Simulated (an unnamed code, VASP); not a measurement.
# LiMgVO4 (Cmcm) in two plane-wave programs, part 2 of 2

One calculation is typed for both programs; each brings its own data sets. How far apart do they land? The two relaxations start from unlike cells of this crystal (the structure described is the unnamed code's start), so only their ends are compared.

VASP 6.6.1 and the unnamed code.

So far: Starting point; the unnamed code: relaxation of cell and atoms, PBEsol.

## 3. VASP: relaxation of cell and atoms, PBEsol

Level of this step: PBEsol, no spin polarisation; plane waves and PAW (Li_sv, Mg, V_sv, O) (VASP).

Its own start cell and the same functional and mesh now go to VASP, with its own data sets.

Lines of VASP's logs that name or quote its potential files are left out.

INCAR

```
SYSTEM = LiMgVO4
PREC = Accurate
ENCUT = 750
EDIFF = 1E-07
NELM = 120
ISMEAR = 0
SIGMA = 0.01
LREAL = .FALSE.
ALGO = Normal
GGA = PS
NBANDS = 56
LASPH = .TRUE.
LORBIT = 11
LWAVE = .FALSE.
LCHARG = .FALSE.
ISIF = 3
IBRION = 2
NSW = 80
EDIFFG = -0.005
GGA_COMPAT = .FALSE.
NELMIN = 4
EFERMI = MIDGAP
KPAR = 4
```

POSCAR

```
LiMgVO4
1.0
    2.8068679753     -4.2848010838      0.0000000000
    2.8068679753      4.2848010838      0.0000000000
    0.0000000000      0.0000000000      6.2225021659
Li Mg V O
2 2 2 8
Direct
    0.8375704086      0.1624295914      0.7500000000
    0.1624295914      0.8375704086      0.2500000000
    0.5000000000      0.5000000000      0.5000000000
    0.5000000000      0.5000000000      0.0000000000
    0.1453885920      0.8546114080      0.7500000000
    0.8546114080      0.1453885920      0.2500000000
    0.2592810198      0.7407189802      0.9705703558
    0.7346933535      0.7740440444      0.2500000000
    0.2653066465      0.2259559556      0.7500000000
    0.7407189802      0.2592810198      0.4705703558
    0.7407189802      0.2592810198      0.0294296442
    0.7740440444      0.7346933535      0.7500000000
    0.2259559556      0.2653066465      0.2500000000
    0.2592810198      0.7407189802      0.5294296442
```

KPOINTS

```
Automatic mesh
0
Gamma
6 6 5
0 0 0
```

Potentials, in the order of the species: Li_sv, Mg, V_sv and O (PBE family, release 64).

The run is started by

```
> mpirun -np 4 vasp_std
```

Numbers of over 12 decimals in the logs are rounded to 6 here.

What it wrote:

```text
[banner, memory and clock lines left out]
running    4 mpi-ranks, on    1 nodes
 distrk:  each k-point on    1 cores,    4 groups
 distr:  one band on    1 cores,    1 groups

 POSCAR found type information on POSCAR LiMgV O
 POSCAR found :  4 types and      14 ions
|                                                                             |
|               ----> ADVICE to this user running VASP <----                  |
|                                                                             |
|     You enforced a specific xc type in the INCAR file but a different       |
|     [... a line on the potential file left out ...]
|     I HOPE YOU KNOW WHAT YOU ARE DOING!                                     |
|                                                                             |

 LDA part: xc-table for (Slater+PW92), standard interpolation
 POSCAR, INCAR and KPOINTS ok, starting setup
 FFT: planning ... GRIDC
 FFT: planning ... GRID_SOFT
 FFT: planning ... GRID
 WAVECAR not read
 entering main loop
       N       E                     dE             d eps       ncg     rms          rms(c)
DAV:   1     0.111714369269E+04    0.11171E+04   -0.54775E+04  4408   0.203E+03
DAV:   2    -0.121701573970E+02   -0.11293E+04   -0.10627E+04  4776   0.517E+02
DAV:   3    -0.124260945248E+03   -0.11209E+03   -0.11081E+03  5536   0.167E+02
DAV:   4    -0.129209102705E+03   -0.49482E+01   -0.49278E+01  7304   0.296E+01
DAV:   5    -0.129569413285E+03   -0.36031E+00   -0.36018E+00  6648   0.560E+00    0.731E+01
DAV:   6    -0.115127402462E+03    0.14442E+02   -0.15646E+02  5928   0.882E+01    0.376E+01
DAV:   7    -0.110086585039E+03    0.50408E+01   -0.10212E+02  5160   0.973E+01    0.367E+01
DAV:   8    -0.105962293741E+03    0.41243E+01   -0.13017E+01  4864   0.212E+01    0.170E+01
DAV:   9    -0.104170862888E+03    0.17914E+01   -0.31337E+00  6008   0.157E+01    0.201E+00
DAV:  10    -0.104173088074E+03   -0.22252E-02   -0.42047E-01  4920   0.363E+00    0.199E+00
DAV:  11    -0.104189368627E+03   -0.16281E-01   -0.16063E-01  5096   0.325E+00    0.346E+00
DAV:  12    -0.104162890382E+03    0.26478E-01   -0.74434E-02  5688   0.282E+00    0.403E-01
DAV:  13    -0.104161054547E+03    0.18358E-02   -0.88279E-03  5408   0.822E-01    0.455E-01
DAV:  14    -0.104160472966E+03    0.58158E-03   -0.18931E-03  5112   0.364E-01    0.272E-02
DAV:  15    -0.104160474755E+03   -0.17889E-05   -0.11856E-04  6344   0.581E-02    0.830E-03
DAV:  16    -0.104160477606E+03   -0.28513E-05   -0.13736E-05  5328   0.183E-02    0.161E-02
DAV:  17    -0.104160476225E+03    0.13808E-05   -0.44050E-06  5656   0.192E-02    0.562E-03
DAV:  18    -0.104160476327E+03   -0.10201E-06   -0.54590E-07  4648   0.335E-03    0.464E-03
DAV:  19    -0.104160476249E+03    0.78569E-07   -0.80165E-08  3368   0.282E-03
   1 F= -.10416048E+03 E0= -.10416048E+03  d E =-.104160E+03
[...]
2 F= -.10416049E+03 E0= -.10416049E+03  d E =-.921605E-05
[...]
3 F= -.10416049E+03 E0= -.10416049E+03  d E =-.168634E-04
 curvature:  -0.29 expect dE=-0.663E-05 dE for cont linesearch -0.112E-07
 trial: gam= 0.37996 g(F)=  0.216E-04 g(S)=  0.904E-06 ort = 0.145E-05 (trialstep = 0.920E+00)
 search vector abs. value=  0.316E-04
 bond charge predicted
       N       E                     dE             d eps       ncg     rms          rms(c)
DAV:   1    -0.104160588565E+03   -0.95432E-04   -0.57933E-03  4416   0.464E-01    0.936E-02
DAV:   2    -0.104160563233E+03    0.25332E-04   -0.53435E-04  4928   0.216E-01    0.120E-01
DAV:   3    -0.104160504235E+03    0.58999E-04   -0.11370E-04  5392   0.108E-01    0.233E-02
DAV:   4    -0.104160503733E+03    0.50154E-06   -0.26308E-05  4952   0.354E-02    0.334E-02
DAV:   5    -0.104160502940E+03    0.79335E-06   -0.57336E-06  4872   0.180E-02    0.646E-03
DAV:   6    -0.104160502490E+03    0.45019E-06   -0.16021E-06  4648   0.576E-03    0.998E-04
DAV:   7    -0.104160502481E+03    0.86538E-08   -0.16683E-07  3040   0.221E-03
   4 F= -.10416050E+03 E0= -.10416050E+03  d E =-.936856E-05
 trial-energy change:   -0.000009  1 .order   -0.000010   -0.000021    0.000001
 step:   0.8587(harm=  0.8680)  dis= 0.00026  next Energy=  -104.160503 (dE=-0.941E-05)
 reached required accuracy - stopping structural energy minimisation
```

From OUTCAR (step 3):

```text
ion  position               nearest neighbor table
   1  0.838  0.162  0.750-  10 1.93  11 1.93   9 2.08  12 2.08   5 2.64
   2  0.162  0.838  0.250-   7 1.93  14 1.93  13 2.08   8 2.08   6 2.64
   3  0.500  0.500  0.500-  10 2.07  14 2.07   8 2.12  12 2.12  13 2.12   9 2.12   4 3.11   4 3.11

  LATTYP: Found a base centered orthorhombic cell.
 ALAT       =     5.6137359506
 B/A-ratio  =     1.5265417260
 C/A-ratio  =     1.1084422603

 Subroutine GETGRP returns: Found  8 space group operations
 (whereof  4 operations were pure point group operations)

The static configuration has the point symmetry C_2h.
 The point group associated with its full space group is D_2h.

 Found     39 irreducible k-points:

   k-points           NKPTS =     39   k-points in BZ     NKDIM =     39   number of bands    NBANDS=     56

   dimension x,y,z NGX =    48 NGY =   48 NGZ =   56
   dimension x,y,z NGXF=    96 NGYF=   96 NGZF=  112

   ENCUT  =  750.0 eV  55.12 Ry    7.42 a.u.  11.44 11.44 13.89*2*pi/ulx,y,z

   NELECT =      84.0000    total number of electrons

 k-points in reciprocal lattice and weights: Automatic mesh
   0.00000000  0.00000000  0.00000000       0.006
   0.16666667  0.00000000  0.00000000       0.022
   0.33333333 -0.00000000  0.00000000       0.022
   0.50000000 -0.00000000  0.00000000       0.011
   0.16666667  0.16666667  0.00000000       0.011
   0.33333333  0.16666667  0.00000000       0.022
   0.50000000  0.16666667  0.00000000       0.022
  -0.33333333  0.16666667  0.00000000       0.022
  -0.16666667  0.16666667  0.00000000       0.011
[...]
-0.33333333  0.33333333  0.40000000       0.022
   0.50000000  0.50000000  0.40000000       0.011

 average (electrostatic) potential at core
       1 -59.5189       2 -59.5189       3 -36.0602       4 -36.0602       5 -77.8414
       6 -77.8414       7 -71.5596       8 -71.5268       9 -71.5268      10 -71.5596
      11 -71.5596      12 -71.5268      13 -71.5268      14 -71.5596

 E-fermi :   3.5095

 k-point     1 :       0.0000    0.0000    0.0000
  band No.  band energies     occupation
    ...
     38       0.7407      2.00000
     39       1.0385      2.00000
     40       1.2001      2.00000
     41       1.5592      2.00000
     42       1.5759      2.00000
     43       5.1884      0.00000
     44       5.3585      0.00000
     45       5.7008      0.00000
     46       5.8368      0.00000
     47       6.4883      0.00000
    ...

 k-point     2 :       0.1667    0.0000    0.0000
  band No.  band energies     occupation
    ...
     38       0.9388      2.00000
     39       1.0136      2.00000
     40       1.2521      2.00000
     41       1.3897      2.00000
     42       1.4513      2.00000
     43       5.2495      0.00000
     44       5.4423      0.00000
     45       5.6537      0.00000
     46       5.7757      0.00000
     47       6.5394      0.00000
    ...

 k-point     3 :       0.3333   -0.0000    0.0000
  band No.  band energies     occupation
    ...
     38       0.9714      2.00000
     39       1.0810      2.00000
     40       1.0876      2.00000
     41       1.1809      2.00000
     42       1.3042      2.00000
     43       5.3619      0.00000
     44       5.5131      0.00000
     45       5.5807      0.00000
     46       5.6956      0.00000
     47       6.5848      0.00000
    ...

  Total        0.0012770      0.0076006      0.0096772      0.0000000      0.0000000      0.0000000
  in kB        0.0136801      0.0814201      0.1036652      0.0000000      0.0000000      0.0000000
  external PRESSURE =       0.0662551 kB  Pullay stress =       0.0000000 kB

  energy-cutoff  :      750.00
  volume of cell :      149.56
      direct lattice vectors                 reciprocal lattice vectors
     2.805871372 -4.283801994  0.000000000     0.178197762 -0.116718747  0.000000000
     2.805871372  4.283801994 -0.000000000     0.178197762  0.116718747 -0.000000000
     0.000000000  0.000000000  6.221587134     0.000000000  0.000000000  0.160730691

 POSITION                                       TOTAL-FORCE (eV/Angst)
 -----------------------------------------------------------------------------------
      2.80587     -2.89218      4.66619         0.000000     -0.000220      0.000000
      2.80587      2.89218      1.55540         0.000000      0.000220     -0.000000
      2.80587      0.00000      3.11079        -0.000000     -0.000000      0.000000
      2.80587      0.00000      0.00000        -0.000000     -0.000000      0.000000
      2.80587      3.03815      4.66619         0.000000      0.000633     -0.000000
      2.80587     -3.03815      1.55540         0.000000     -0.000633      0.000000
      2.80587      2.06227      6.03870         0.000000      0.001109      0.000350
      4.23316      0.16830      1.55540         0.001312     -0.001482      0.000000
      1.37859     -0.16830      4.66619        -0.001312      0.001482     -0.000000
      2.80587     -2.06227      2.92790         0.000000     -0.001109      0.000350
      2.80587     -2.06227      0.18289         0.000000     -0.001109     -0.000350
      4.23316     -0.16830      4.66619         0.001312      0.001482     -0.000000
      1.37859      0.16830      1.55540        -0.001312     -0.001482      0.000000
      2.80587      2.06227      3.29368         0.000000      0.001109     -0.000350
 -----------------------------------------------------------------------------------
    total drift:                               -0.000000      0.000000      0.000000

  FREE ENERGIE OF THE ION-ELECTRON SYSTEM (eV)
  ---------------------------------------------------
  free  energy   TOTEN  =      -104.1605024809 eV

  energy  without entropy=     -104.1605024809  energy(sigma->0) =     -104.16050248

 reached required accuracy - stopping structural energy minimisation

 total charge
# of ion       s       p       d       tot
------------------------------------------
    1        2.022   0.064   0.000   2.086
    2        2.022   0.064   0.000   2.086
    3        0.131   0.152   0.066   0.349
    4        0.131   0.152   0.066   0.349
    5        2.424   6.464   3.316  12.203
    6        2.424   6.464   3.316  12.203
    7        1.570   3.463   0.000   5.034
    8        1.557   3.480   0.000   5.037
    9        1.557   3.480   0.000   5.037
   10        1.570   3.463   0.000   5.034
   11        1.570   3.463   0.000   5.034
   12        1.557   3.480   0.000   5.037
   13        1.557   3.480   0.000   5.037
   14        1.570   3.463   0.000   5.034
--------------------------------------------------
tot         21.663  41.132   6.764  69.560

[... 3 further parts left out ...]
```

CONTCAR:

```
LiMgVO4
   1.00000000000000
     2.8058713720253721   -4.2838019938908483    0.0000000000000000
     2.8058713720253721    4.2838019938908483   -0.0000000000000000
     0.0000000000000000    0.0000000000000000    6.2215871336228119
  Li              Mg              V               O
     2     2     2     8
Direct
     0.8375714210298392    0.1624285789701609    0.7500000000000000
     0.1624285789701609    0.8375714210298392    0.2500000000000000
     0.5000000000000000    0.5000000000000000    0.5000000000000000
     0.5000000000000000    0.5000000000000000    0.0000000000000000
     0.1453913951331335    0.8546086048668665    0.7500000000000000
     0.8546086048668665    0.1453913951331335    0.2500000000000000
     0.2592946711984893    0.7407053288015106    0.9706041718951547
     0.7346952352433371    0.7739829608950289    0.2500000000000000
     0.2653047647566629    0.2260170391049710    0.7500000000000000
     0.7407053288015106    0.2592946711984893    0.4706041718951547
     0.7407053288015106    0.2592946711984893    0.0293958281048453
     0.7739829608950289    0.7346952352433371    0.7500000000000000
     0.2260170391049710    0.2653047647566629    0.2500000000000000
     0.2592946711984893    0.7407053288015106    0.5293958281048453
```

This run has no spin polarisation, so a moment on V, if there is one, isn't seen. The run keeps the 8 symmetry operations of its start, so it cannot find a distortion of lower symmetry.

## 4. Side by side

Known differences besides the potentials themselves: fixed occupations in the unnamed code, narrow Gaussian smearing in VASP; the data sets hold 100 valence electrons in the unnamed code (on its default PAW (the set named soft_2) files) and 84 in VASP; the cutoff is 420 eV in the unnamed code and 750 eV in VASP; the unnamed code makes its cores anew for this functional, VASP keeps those of its PBE data sets; the unnamed code adds a Pulay correction to the stress that steers its cell, VASP none. Total energies have different zeros and are not compared.

Compared:

```
                                         quantity  unnamed   VASP  difference
                                      volume (Å³)  149.86  149.56     +0.20 %
edge a after relaxation, in the typed setting (Å)   5.124   5.121     +0.06 %
edge c after relaxation, in the typed setting (Å)   6.225   6.222     +0.05 %
```

## 5. Summary of results

```yaml
difference_in_volume_relaxation_of_cell_and_atoms_pbesol: 0.20 %
```

The difference in volume is 0.20 % (relaxation of cell and atoms, PBEsol), within the 1.2 % picked in this series as the mark of a large difference, as far as the stopping tolerances let one tell. The data sets hold unlike numbers of valence electrons (100 in the unnamed code and 84 in VASP), so part of the differences may come from the potentials. Such differences can come from data sets, numerical settings and the points named under the comparisons, not from the functional's error against experiment.

[Lines on the potential files, build, host, timing and source positions are cut from VASP's logs without a mark.]

[Logs are printed without paths, hosts, clocks, repeated set-up lines and the standing remarks that a program may print on its own settings, such as how far it seeks lower states.]

[Hosts, paths, dates, database ids (printed as entryN), source tags and the programs' standing remarks are cut or masked in the printed files.]

[VASP runs that did not converge can be left out without a line of their own.]
